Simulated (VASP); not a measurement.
# CuPt (R-3m) in VASP: further runs, part 2 of 2

VASP 6.6.1.

**3. Electric field gradients, r2SCAN (13.92 Å³/atom)**

This run uses another cell than the first one, of 13.92 Å³/atom.

The input, POSCAR:

```
CuPt
1.0
    1.3713190678      0.7917314329      4.2725647826
   -1.3713190678      0.7917314329      4.2725647826
    0.0000000000     -1.5834628658      4.2725647826
Cu Pt
1 1
Direct
    0.0000000000      0.0000000000      0.0000000000
    0.5000000000      0.5000000000      0.5000000000
```

The input, INCAR.step1:

```
  ALGO = Normal
  EDIFF = 1E-4
  ENCUT = 520
  GGA = PE
  ISMEAR = -1
  LASPH = True
  LCHARG = False
  LREAL = False
  LWAVE = True
  NBANDS = 18
  NELM = 100
  PREC = Accurate
  SIGMA = 0.08
```

The input, INCAR.step2:

```
  ALGO = Normal
  EDIFF = 1E-8
  ENCUT = 520
  ISIF = 2
  ISMEAR = -1
  ISTART = 1
  LASPH = True
  LCHARG = False
  LEFG = True
  LMIXTAU = True
  LREAL = False
  LWAVE = False
  METAGGA = R2SCAN
  NBANDS = 18
  NELM = 100
  PREC = Accurate
  SIGMA = 0.08
```

The input, KPOINTS:

```
k-points
0
Gamma
  17 17 17
```

Potentials or basis: VASP PAW PBE potentials, release 64 (Cu, Pt).

Launch:

```
cat potpaw_PBE.64/Cu/POTCAR potpaw_PBE.64/Pt/POTCAR > POTCAR
cp INCAR.step1 INCAR
mpirun -np 1 vasp_std > vasp.out
cp INCAR.step2 INCAR
mpirun -np 1 vasp_std > vasp.out
```

OUTCAR:

```text
EDIFF = 1E-8
   ENCUT = 520
   ISIF = 2
   ISMEAR = -1
   ISTART = 1
   LASPH = True
   LREAL = False
   METAGGA = R2SCAN
   NELM = 100
   PREC = Accurate

 ion  position               nearest neighbor table
   1  0.000  0.000  0.000-   2 2.66   2 2.66   2 2.66   2 2.66   2 2.66   2 2.66
   2  0.500  0.500  0.500-   1 2.66   1 2.66   1 2.66   1 2.66   1 2.66   1 2.66

  LATTYP: Found a trigonal (rhomboedric) cell.
 ALAT       =     4.5565518179
 COS(alpha) =     0.8188516435

  Lattice vectors:

 A1 = (   1.3713190678,   0.7917314329,   4.2725647826)
 A2 = (  -1.3713190678,   0.7917314329,   4.2725647826)
 A3 = (   0.0000000000,  -1.5834628658,   4.2725647826)

Analysis of symmetry for initial positions (statically):
=====================================================================
 Subroutine PRICEL returns:
 Original cell was already a primitive cell.

 Routine SETGRP: Setting up the symmetry group for a
 trigonal (rhombohedral) supercell.

 Subroutine GETGRP returns: Found 12 space group operations
 (whereof 12 operations were pure point group operations)
 out of a pool of 12 trial point group operations.

The static configuration has the point symmetry D_3d.

Analysis of symmetry for dynamics (positions and initial velocities):
=====================================================================
 Subroutine PRICEL returns:
 Original cell was already a primitive cell.

 Routine SETGRP: Setting up the symmetry group for a
 trigonal (rhombohedral) supercell.

 Subroutine GETGRP returns: Found 12 space group operations
 (whereof 12 operations were pure point group operations)
 out of a pool of 12 trial point group operations.

The dynamic configuration has the point symmetry D_3d.

[... 150 lines left out ...]
 fundamental gap:      0.0100980503
 Fermi energy:         8.7897412721

 k-point     1 :       0.0000    0.0000    0.0000
  band No.  band energies     occupation
      1      -0.9621      2.00000
      2       2.5644      2.00000
      3       5.0690      2.00000
      4       5.0690      2.00000
      5       5.9741      2.00000
      6       5.9741      2.00000
[... 481 lines left out ...]
      5       5.6362      2.00000
      6       6.1143      2.00000
[... 10 lines left out ...]
     17      28.3921      0.00000
     18      28.6455      0.00000

 [... further k-points ...]
[... 5 lines left out ...]
  --------------------------------------------------------------------------------------
  -------------------------------------------------------------------------------------
  Total       -0.7951741     -0.7951741     -0.4963915     -0.0000000      0.0000000      0.0000000
  in kB      -45.7737498    -45.7737498    -28.5744970     -0.0000000      0.0000000      0.0000000
  external PRESSURE =     -40.0406655 kB  Pullay stress =       0.0000000 kB

 VOLUME and BASIS-vectors are now :
 -----------------------------------------------------------------------------
  energy-cutoff  :      520.00
  volume of cell :       27.83
      direct lattice vectors                 reciprocal lattice vectors
     1.371319068  0.791731433  4.272564783     0.364612446  0.210509094  0.078017151
    -1.371319068  0.791731433  4.272564783    -0.364612446  0.210509094  0.078017151
     0.000000000 -1.583462866  4.272564783     0.000000000 -0.421018188  0.078017151

 POSITION                                       TOTAL-FORCE (eV/Angst)
 -----------------------------------------------------------------------------------
      0.00000      0.00000      0.00000        -0.000000     -0.000000     -0.000000
      0.00000      0.00000      6.40885         0.000000      0.000000      0.000000
 -----------------------------------------------------------------------------------
    total drift:                                0.000000      0.000000      0.000000

  FREE ENERGIE OF THE ION-ELECTRON SYSTEM (eV)
  ---------------------------------------------------
  free  energy   TOTEN  =       -62.7110679237 eV

  energy  without entropy=      -62.6959760617  energy(sigma->0) =      -62.70352199

 Electric field gradients (V/A^2)
---------------------------------------------------------------------
 ion       V_xx      V_yy      V_zz      V_xy      V_xz      V_yz
---------------------------------------------------------------------
   1      11.762    11.762   -23.524     0.000     0.000    -0.000
   2     -20.620   -20.620    41.239    -0.000    -0.000    -0.000
---------------------------------------------------------------------

 Electric field gradients after diagonalization (V/A^2)
 (convention: |V_zz| > |V_xx| > |V_yy|)
----------------------------------------------------------------------
 ion       V_xx      V_yy      V_zz     asymmetry (V_yy - V_xx)/ V_zz
----------------------------------------------------------------------
   1      11.762    11.762   -23.524       0.000
   2     -20.620   -20.620    41.239       0.000
----------------------------------------------------------------------

           NMR quadrupolar parameters

 Cq : quadrupolar parameter    Cq=e*Q*V_zz/h
 eta: asymmetry parameters     (V_yy - V_xx)/ V_zz
 Q  : nuclear electric quadrupole moment in mb (millibarn)
----------------------------------------------------------------------
 ion       Cq(MHz)       eta       Q (mb)
----------------------------------------------------------------------
   1      -0.057       0.000       1.000
   2       0.100       0.000       1.000
----------------------------------------------------------------------
```

OUTCAR.step1:

```text
EDIFF = 1E-4
   ENCUT = 520
   GGA = PE
   ISMEAR = -1
   LASPH = True
[... 726 lines left out ...]
      0.00000      0.00000      0.00000         0.000000      0.000000      0.000000
      0.00000      0.00000      6.40885        -0.000000     -0.000000     -0.000000
 -----------------------------------------------------------------------------------
    total drift:                                0.000000      0.000000      0.000000

  FREE ENERGIE OF THE ION-ELECTRON SYSTEM (eV)
  ---------------------------------------------------
  free  energy   TOTEN  =       -10.1682246485 eV

  energy  without entropy=      -10.1514900196  energy(sigma->0) =      -10.15985733
```

Run time: 16 min. Hardware: 1 thread of Intel Xeon 6975P-C (Granite Rapids), shared host; peak memory 0.45 GiB.

Results:

| Item | Value |
| --- | --- |
| Free energy | -62.7111 eV |
| Pressure | -4.0 GPa |
| Band gap on the k mesh | zero (an odd number of electrons rules out a gap without spin polarisation) |
| Largest electric field gradient by atom | Cu -23.5; Pt +41.2 V/Å² |

Stress tensor (GPa, compression positive):
```
-4.58  0.00  0.00
 0.00 -4.58  0.00
 0.00  0.00 -2.86
```

Electric field gradients, principal values (V/Å²):
```
atom    least   middle  greatest (by size)
1 Cu   11.762   11.762             -23.524
2 Pt  -20.620  -20.620              41.239
```

Caveat: the cell stands under tension; without QUAD_EFG the Cq values of the log hold for a quadrupole moment of 1 mb, not for the nuclei; the PAW data sets were made with another functional, which shifts forces and pressure a little; spin-orbit coupling is left out, which moves the levels of the heavy elements.
